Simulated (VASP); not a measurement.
# RPA total energies of Li2O, part 4 of 6

Wanted: where the RPA puts the energy minimum of Li2O. The scan starts from a database cell, scaled to the smallest volume of the series. The cell is of the fluorite type, one of the forms listed for this formula. The start is a cell from a database of measured crystal structures.

VASP 6.6.1, plane waves and PAW; the level of theory is named at each step.

So far. Step 15 (Comparison: HSE06, volume ratio 0.97): Its energy is -5.5637 eV an atom, on a zero of its own. Step 16 (Orbitals, volume ratio 1): The run ends at a pressure of 1.76 GPa.

## 17. Exact exchange, volume ratio 1

This step: Hartree-Fock energy on PBE orbitals; plane waves and PAW (O_GW, Li_GW) (VASP 6.6.1).

Exact exchange at this point.

Contents of INCAR:

```
SYSTEM = Li2O
PREC = Accurate
ENCUT = 560
ISMEAR = 0
SIGMA = 0.05
LREAL = .FALSE.
GGA = PE
NBANDS = 10
ALGO = Eigenval
NELM = 1
LHFCALC = .TRUE.
AEXX = 1
ALDAC = 0
AGGAC = 0
PRECFOCK = Normal
LWAVE = .FALSE.
LCHARG = .FALSE.
```

Contents of POSCAR:

```
Li2O
1.0
    0.0000000000      2.3050000000      2.3050000000
    2.3050000000      0.0000000000      2.3050000000
    2.3050000000      2.3050000000      0.0000000000
O Li
1 2
Direct
    0.0000000000      0.0000000000      0.0000000000
    0.7500000000      0.7500000000      0.7500000000
    0.2500000000      0.2500000000      0.2500000000
```

Contents of KPOINTS:

```
Automatic mesh
0
Gamma
4 4 4
0 0 0
```

PAW data sets: O_GW and Li_GW (PBE family, release 64).

The WAVECAR or CHGCAR of an earlier step is read.

Started as:

```sh
$ mpirun -np 8 vasp_std
```

Output:

```text
[... set-up lines as in an earlier step ...]
 entering main loop
       N       E                     dE             d eps       ncg     rms          rms(c)
EIG:   1    -0.252691738343E+02   -0.25269E+02    0.00000E+00     0   0.000E+00
   1 F= -.25269174E+02 E0= -.25269174E+02  d E =-.105754E-46
```

Elapsed: 6 s, on 8 MPI ranks of Intel Xeon 6975P-C (Granite Rapids), shared host; peak memory 0.87 GiB.

From OUTCAR (step 17):

```text
 POSITION                                       TOTAL-FORCE (eV/Angst)
 -----------------------------------------------------------------------------------
      0.00000      0.00000      0.00000         0.000000      0.000000     -0.000000
      3.45750      3.45750      3.45750        -0.000000     -0.000000     -0.000000
      1.15250      1.15250      1.15250         0.000000      0.000000      0.000000
 -----------------------------------------------------------------------------------
    total drift:                               -0.000000     -0.000000     -0.000000

  FREE ENERGIE OF THE ION-ELECTRON SYSTEM (eV)
  ---------------------------------------------------
  free  energy   TOTEN  =       -25.2691738343 eV

  energy  without entropy=      -25.2691738343  energy(sigma->0) =      -25.26917383

[... 2 parts as in an earlier step ...]

[... 1 further part left out ...]
[key lines of the parts left out:]
E-fermi :  -1.7409
```

The Hartree-Fock energy on these orbitals is -8.4231 eV an atom.

## 18. Empty bands, volume ratio 1

This step: PBE; plane waves and PAW (O_GW, Li_GW) (VASP 6.6.1).

The empty bands are made again, for the run that follows.

Contents of INCAR:

```
SYSTEM = Li2O
PREC = Accurate
ENCUT = 560
ISMEAR = 0
SIGMA = 0.05
LREAL = .FALSE.
GGA = PE
NBANDS = 752
ALGO = Exact
NELM = 1
LWAVE = .TRUE.
LCHARG = .FALSE.
LOPTICS = .TRUE.
NEDOS = 1000
CSHIFT = 0.1
```

POSCAR is that of step 17.

KPOINTS is that of step 17.

Started as:

```sh
$ mpirun -np 8 vasp_std
```

Output:

```text
[banner, memory and clock lines left out]
running    8 mpi-ranks, on    1 nodes
[...]
[... a notice as in an earlier step ...]

 LDA part: xc-table for (Slater+PW92), standard interpolation
 found WAVECAR, reading the header
  number of bands has changed, file:    10 present:   752
  trying to continue reading WAVECAR, but it might fail
 POSCAR, INCAR and KPOINTS ok, starting setup
[...]
reading WAVECAR
 random initialization beyond band           10
 the WAVECAR file was read successfully
 initial charge from wavefunction
 entering main loop
       N       E                     dE             d eps       ncg     rms          rms(c)
DIA:   1    -0.143139622334E+02   -0.14314E+02    0.00000E+00     0   0.000E+00
   1 F= -.14313962E+02 E0= -.14313962E+02  d E =-.114411E-81
 writing wavefunctions
 optical routines
 imaginary and real dielectric function
 recalculating local potential from charge density
 direction            1
 direction            2
 direction            3
```

Elapsed: 4.6 s, on 8 MPI ranks; peak memory 1.1 GiB; 27 s of CPU time.

Parts of OUTCAR (step 18):

```text
  Total        0.2685072      0.2685072      0.2685072     -0.0000000      0.0000000     -0.0000000
  in kB       17.5640091     17.5640091     17.5640091     -0.0000000      0.0000000     -0.0000000
  external PRESSURE =      17.5640091 kB  Pullay stress =       0.0000000 kB

 POSITION                                       TOTAL-FORCE (eV/Angst)
 -----------------------------------------------------------------------------------
      0.00000      0.00000      0.00000         0.000000     -0.000000      0.000000
      3.45750      3.45750      3.45750         0.000000     -0.000000      0.000000
      1.15250      1.15250      1.15250        -0.000000      0.000000     -0.000000
 -----------------------------------------------------------------------------------
    total drift:                                0.000000      0.000000     -0.000000

  FREE ENERGIE OF THE ION-ELECTRON SYSTEM (eV)
  ---------------------------------------------------
  free  energy   TOTEN  =       -14.3139622334 eV

  energy  without entropy=      -14.3139622334  energy(sigma->0) =      -14.31396223

[... 1 part as in an earlier step ...]

[... 2 further parts left out ...]
[key lines of the parts left out:]
E-fermi :  -1.5701
```

WAVECAR now holds 752 bands for 8 electrons.

## 19. RPA correlation, volume ratio 1

This step: RPA correlation on PBE orbitals; plane waves and PAW (O_GW, Li_GW) (VASP 6.6.1).

RPA correlation at this point.

Contents of INCAR:

```
SYSTEM = Li2O
PREC = Accurate
ENCUT = 560
ISMEAR = 0
SIGMA = 0.05
LREAL = .FALSE.
GGA = PE
NBANDS = 752
ALGO = ACFDT
ENCUTGW = 200
NOMEGA = 12
PRECFOCK = Fast
LWAVE = .FALSE.
LCHARG = .FALSE.
```

POSCAR is that of step 18.

KPOINTS is that of step 18.

Started as:

```sh
$ mpirun -np 8 vasp_std
```

Output:

```text
[banner, memory and clock lines left out]
running    8 mpi-ranks, on    1 nodes
[...]
[... a notice as in an earlier step ...]

 LDA part: xc-table for (Slater+PW92), standard interpolation
 found WAVECAR, reading the header
 POSCAR, INCAR and KPOINTS ok, starting setup
[...]
reading WAVECAR
 the WAVECAR file was read successfully
 initial charge from wavefunction
 available memory per node:     42.16 GB, setting MAXMEM to     43172

 The Fermi energy was updated, please check that it is located mid-gap
 values below the HOMO (VB) or above the LUMO (CB) will cause erroneous energies
 E-fermi :   0.2531

 the WAVEDER file was read successfully
 set NWRITE>2 for more details about minimax calculation
 number of imaginary grid points requested:      12
 number of distinct grids requested:  1
 quadrature errors minimized for energies in [ 0.500E+01, 0.569E+03 ]
 bosonic grid (T=0, re) determined with error: 0.2531E-08
 bosonic grid (re): 0.2531E-08
[...]
NQ=   2    0.2500    0.0000    0.0000,
|.........|.........|.........|.........
 performed       4594000 updates of chi_q(r,r)
 total number of BLAS operations        972.40 Gflops
NQ=   3    0.5000    0.0000    0.0000,
|.........|.........|.........|.........
 performed       6891000 updates of chi_q(r,r)
 total number of BLAS operations       1419.76 Gflops
NQ=   4    0.2500    0.2500    0.0000,
|.........|.........|.........|.........
 performed       9188000 updates of chi_q(r,r)
 total number of BLAS operations       1920.24 Gflops
NQ=   5    0.5000    0.2500    0.0000,
|.........|.........|.........|.........
 performed      11485000 updates of chi_q(r,r)
 total number of BLAS operations       2379.14 Gflops
NQ=   6   -0.2500    0.2500    0.0000,
|.........|.........|.........|.........
 performed      13782000 updates of chi_q(r,r)
 total number of BLAS operations       2826.51 Gflops
NQ=   7    0.5000    0.5000    0.0000,
|.........|.........|.........|.........
 performed      16079000 updates of chi_q(r,r)
 total number of BLAS operations       3240.12 Gflops
NQ=   8   -0.2500    0.5000    0.2500,
|.........|.........|.........|.........
 performed      18376000 updates of chi_q(r,r)
 total number of BLAS operations       3687.49 Gflops
 entering main loop
```

It took 33 s on 8 MPI ranks; peak memory 1.6 GiB; 3.7 min of CPU time.

From OUTCAR (step 19):

```text
      cutoff energy     smooth cutoff   RPA   correlation   Hartree contr. to MP2
---------------------------------------------------------------------------------
            200.000           160.000      -10.3194365829      -16.8119284536
            190.476           152.381      -10.1790034791      -16.6207147664
            181.406           145.125      -10.0316022439      -16.4165434659
            172.768           138.214       -9.8776184620      -16.1994341854
            164.541           131.632       -9.7190297538      -15.9716631487
            156.705           125.364       -9.5538279491      -15.7301683361
            149.243           119.394       -9.3814146621      -15.4736570860
            142.136           113.709       -9.2048814011      -15.2059876035
  linear regression

[... 2 parts as in an earlier step ...]

[... 2 further parts left out ...]
[key lines of the parts left out:]
E-fermi :   0.2531
```

Extrapolated by the program to an infinite response cutoff, the correlation energy is -3.9890 eV an atom, -9 meV against the point before. With exact exchange the total is -12.4121 eV an atom.

## 20. Comparison: r2SCAN, volume ratio 1

This step: r2SCAN; plane waves and PAW (O_GW, Li_GW) (VASP 6.6.1).

The comparison at this point.

Contents of INCAR:

```
SYSTEM = Li2O
PREC = Accurate
ENCUT = 560
EDIFF = 1E-06
NELM = 100
ISMEAR = 0
SIGMA = 0.05
LREAL = .FALSE.
ALGO = Normal
METAGGA = R2SCAN
LASPH = .TRUE.
NBANDS = 10
LWAVE = .FALSE.
LCHARG = .FALSE.
KPAR = 8
```

POSCAR is that of step 19.

KPOINTS is that of step 19.

Started as:

```sh
$ mpirun -np 8 vasp_std
```

Output:

```text
[... set-up lines as in an earlier step ...]
 entering main loop
       N       E                     dE             d eps       ncg     rms          rms(c)
DAV:   1     0.242461650370E+02    0.24246E+02   -0.38342E+03   160   0.760E+02
DAV:   2    -0.183120158963E+02   -0.42558E+02   -0.38605E+02   204   0.194E+02
DAV:   3    -0.205462474762E+02   -0.22342E+01   -0.22281E+01   216   0.385E+01
DAV:   4    -0.205635532202E+02   -0.17306E-01   -0.17305E-01   178   0.359E+00
[...]
DAV:  11    -0.166289005457E+02    0.46294E-04   -0.10069E-04   168   0.143E-01    0.206E-02
DAV:  12    -0.166288926064E+02    0.79393E-05   -0.40309E-05   232   0.676E-02    0.395E-03
DAV:  13    -0.166288916500E+02    0.95635E-06   -0.12685E-06   162   0.145E-02
   1 F= -.16628892E+02 E0= -.16628892E+02  d E =-.233433E-21
```

The job ended after 8.8 s (8 MPI ranks; peak memory 1.1 GiB; 56 s of CPU time).

Parts of OUTCAR (step 20):

```text
  Total       -0.1358548     -0.1358548     -0.1358548     -0.0000000      0.0000000      0.0000000
  in kB       -8.8867492     -8.8867492     -8.8867492     -0.0000000      0.0000000      0.0000000
  external PRESSURE =      -8.8867492 kB  Pullay stress =       0.0000000 kB

 POSITION                                       TOTAL-FORCE (eV/Angst)
 -----------------------------------------------------------------------------------
      0.00000      0.00000      0.00000         0.000000      0.000000      0.000000
      3.45750      3.45750      3.45750         0.000000      0.000000      0.000000
      1.15250      1.15250      1.15250        -0.000000     -0.000000     -0.000000
 -----------------------------------------------------------------------------------
    total drift:                               -0.000000     -0.000000     -0.000000

  FREE ENERGIE OF THE ION-ELECTRON SYSTEM (eV)
  ---------------------------------------------------
  free  energy   TOTEN  =       -16.6288916500 eV

  energy  without entropy=      -16.6288916500  energy(sigma->0) =      -16.62889165

[... 2 parts as in an earlier step ...]

[... 1 further part left out ...]
[key lines of the parts left out:]
E-fermi :  -2.3210
```

Its energy is -5.5430 eV an atom, on a zero of its own.

## 21. Orbitals for comparison: HSE06, volume ratio 1

This step: PBE; plane waves and PAW (O_GW, Li_GW) (VASP 6.6.1).

Starting orbitals, as before.

Contents of INCAR:

```
SYSTEM = Li2O
PREC = Accurate
ENCUT = 560
EDIFF = 1E-05
NELM = 100
ISMEAR = 0
SIGMA = 0.05
LREAL = .FALSE.
ALGO = Normal
GGA = PE
NBANDS = 10
LORBIT = 11
LWAVE = .TRUE.
LCHARG = .FALSE.
KPAR = 8
```

POSCAR is that of step 20.

KPOINTS is that of step 20.

Started as:

```sh
$ mpirun -np 8 vasp_std
```

Output:

```text
[... set-up lines as in an earlier step ...]
 entering main loop
       N       E                     dE             d eps       ncg     rms          rms(c)
[... 10 cycles as in an earlier step ...]
DAV:  11    -0.143139632489E+02   -0.29917E-05   -0.34451E-05   178   0.479E-02
   1 F= -.14313963E+02 E0= -.14313963E+02  d E =-.247653E-13
 writing wavefunctions
```

Elapsed: 2.8 s, on 8 MPI ranks; peak memory 1.2 GiB; 12 s of CPU time.

Parts of OUTCAR (step 21):

```text
  Total        0.2445368      0.2445368      0.2445368     -0.0000000      0.0000000     -0.0000000
  in kB       15.9960202     15.9960202     15.9960202     -0.0000000      0.0000000     -0.0000000
  external PRESSURE =      15.9960202 kB  Pullay stress =       0.0000000 kB

 POSITION                                       TOTAL-FORCE (eV/Angst)
 -----------------------------------------------------------------------------------
      0.00000      0.00000      0.00000        -0.000000     -0.000000     -0.000000
      3.45750      3.45750      3.45750         0.000000      0.000000      0.000000
      1.15250      1.15250      1.15250        -0.000000     -0.000000     -0.000000
 -----------------------------------------------------------------------------------
    total drift:                               -0.000000     -0.000000     -0.000000

  FREE ENERGIE OF THE ION-ELECTRON SYSTEM (eV)
  ---------------------------------------------------
  free  energy   TOTEN  =       -14.3139632489 eV

  energy  without entropy=      -14.3139632489  energy(sigma->0) =      -14.31396325

[... 2 parts as in an earlier step ...]

[... 1 further part left out ...]
[key lines of the parts left out:]
E-fermi :  -1.9938
```

The run ends at a pressure of 1.60 GPa.

## 22. Comparison: HSE06, volume ratio 1

This step: HSE06; plane waves and PAW (O_GW, Li_GW) (VASP 6.6.1).

The comparison at this point.

Contents of INCAR:

```
SYSTEM = Li2O
PREC = Accurate
ENCUT = 560
EDIFF = 1E-06
NELM = 100
ISMEAR = 0
SIGMA = 0.05
LREAL = .FALSE.
ALGO = Normal
LHFCALC = .TRUE.
AEXX = 0.25
GGA = PE
HFSCREEN = 0.2
LASPH = .TRUE.
NBANDS = 10
PRECFOCK = Fast
LWAVE = .FALSE.
LCHARG = .FALSE.
KPAR = 8
```

POSCAR is that of step 21.

KPOINTS is that of step 21.

The WAVECAR or CHGCAR of an earlier step is read.

Started as:

```sh
$ mpirun -np 8 vasp_std
```

Output:

```text
[... set-up lines as in an earlier step ...]
 entering main loop
       N       E                     dE             d eps       ncg     rms          rms(c)
DAV:   1    -0.166920865881E+02   -0.16692E+02   -0.34690E-01   172   0.742E+00    0.335E-01
DAV:   2    -0.166923795340E+02   -0.29295E-03   -0.58962E-03   234   0.905E-01    0.235E-01
DAV:   3    -0.166917093123E+02    0.67022E-03   -0.12111E-03   206   0.184E-01    0.160E-01
DAV:   4    -0.166914920973E+02    0.21721E-03   -0.10740E-04   174   0.219E-01    0.922E-02
DAV:   5    -0.166914197768E+02    0.72321E-04   -0.53026E-05   172   0.154E-01    0.487E-02
DAV:   6    -0.166913993018E+02    0.20475E-04   -0.11090E-05   170   0.656E-02    0.278E-02
DAV:   7    -0.166913935436E+02    0.57582E-05   -0.48876E-06   166   0.306E-02    0.168E-02
DAV:   8    -0.166913922947E+02    0.12489E-05   -0.17419E-06   156   0.204E-02    0.101E-02
DAV:   9    -0.166913922440E+02    0.50705E-07   -0.58484E-07   134   0.137E-02
   1 F= -.16691392E+02 E0= -.16691392E+02  d E =-.105749E-21
```

Wall time 12 s (8 MPI ranks); peak memory 1.9 GiB; 73 s of CPU time.

Parts of OUTCAR (step 22):

```text
 POSITION                                       TOTAL-FORCE (eV/Angst)
 -----------------------------------------------------------------------------------
      0.00000      0.00000      0.00000        -0.000000      0.000000     -0.000000
      3.45750      3.45750      3.45750        -0.000000      0.000000     -0.000000
      1.15250      1.15250      1.15250         0.000000     -0.000000      0.000000
 -----------------------------------------------------------------------------------
    total drift:                               -0.000000     -0.000000     -0.000000

  FREE ENERGIE OF THE ION-ELECTRON SYSTEM (eV)
  ---------------------------------------------------
  free  energy   TOTEN  =       -16.6913922440 eV

  energy  without entropy=      -16.6913922440  energy(sigma->0) =      -16.69139224

[... 2 parts as in an earlier step ...]

[... 1 further part left out ...]
[key lines of the parts left out:]
E-fermi :  -3.1467
```

Its energy is -5.5638 eV an atom, on a zero of its own.

## 23. Orbitals, volume ratio 1.03

This step: PBE; plane waves and PAW (O_GW, Li_GW) (VASP 6.6.1).

The same chain follows at a volume ratio of 1.03.

Contents of INCAR:

```
SYSTEM = Li2O
PREC = Accurate
ENCUT = 560
EDIFF = 1E-08
NELM = 100
ISMEAR = 0
SIGMA = 0.05
LREAL = .FALSE.
ALGO = Normal
GGA = PE
NBANDS = 10
LORBIT = 11
LWAVE = .TRUE.
LCHARG = .FALSE.
KPAR = 8
```

Contents of POSCAR:

```
Li2O
1.0
    0.0000000000      2.3278232665      2.3278232665
    2.3278232665      0.0000000000      2.3278232665
    2.3278232665      2.3278232665      0.0000000000
O Li
1 2
Direct
    0.0000000000      0.0000000000      0.0000000000
    0.7500000000      0.7500000000      0.7500000000
    0.2500000000      0.2500000000      0.2500000000
```

KPOINTS is that of step 22.

Started as:

```sh
$ mpirun -np 8 vasp_std
```

Output:

```text
[... set-up lines as in an earlier step ...]
 entering main loop
       N       E                     dE             d eps       ncg     rms          rms(c)
DAV:   1     0.229770889806E+02    0.22977E+02   -0.39505E+03   160   0.750E+02
DAV:   2    -0.146532025041E+02   -0.37630E+02   -0.31488E+02   188   0.174E+02
DAV:   3    -0.160013607111E+02   -0.13482E+01   -0.13433E+01   200   0.298E+01
DAV:   4    -0.160109283027E+02   -0.95676E-02   -0.95664E-02   186   0.281E+00
[...]
DAV:  13    -0.143165968395E+02   -0.52331E-07   -0.10726E-07   178   0.321E-03    0.192E-04
DAV:  14    -0.143165968720E+02   -0.32484E-07   -0.50613E-09   126   0.692E-04    0.178E-04
DAV:  15    -0.143165968781E+02   -0.61025E-08   -0.26296E-09    86   0.698E-04
   1 F= -.14316597E+02 E0= -.14316597E+02  d E =-.468553E-11
 writing wavefunctions
```

It took 7 s on 8 MPI ranks; peak memory 1.2 GiB.

OUTCAR, selected parts (step 23):

```text
  Total       -0.1110036     -0.1110036     -0.1110036     -0.0000000     -0.0000000      0.0000000
  in kB       -7.0496522     -7.0496522     -7.0496522     -0.0000000     -0.0000000      0.0000000
  external PRESSURE =      -7.0496522 kB  Pullay stress =       0.0000000 kB

 POSITION                                       TOTAL-FORCE (eV/Angst)
 -----------------------------------------------------------------------------------
      0.00000      0.00000      0.00000         0.000000      0.000000      0.000000
      3.49173      3.49173      3.49173        -0.000000     -0.000000      0.000000
      1.16391      1.16391      1.16391         0.000000     -0.000000     -0.000000
 -----------------------------------------------------------------------------------
    total drift:                               -0.000000     -0.000000     -0.000000

  FREE ENERGIE OF THE ION-ELECTRON SYSTEM (eV)
  ---------------------------------------------------
  free  energy   TOTEN  =       -14.3165968781 eV

  energy  without entropy=      -14.3165968781  energy(sigma->0) =      -14.31659688

[... 1 part as in an earlier step ...]

[... 2 further parts left out ...]
[key lines of the parts left out:]
E-fermi :  -2.0737
```

The run ends at a pressure of -0.70 GPa.

(Part 4 of 6 ends here.)

[Lines on the potential files, build, host, timing and source positions are cut from VASP's logs without a mark.]

[Logs are printed without paths, hosts, clocks, repeated set-up lines and the standing remarks that a program may print on its own settings, such as how far it seeks lower states.]

[Hosts, paths, dates, database ids (printed as entryN), source tags and the programs' standing remarks are cut or masked in the printed files.]

[Pressures printed for these runs are not shown converged in the cutoff: they can be off by several GPa and have the wrong sign.]
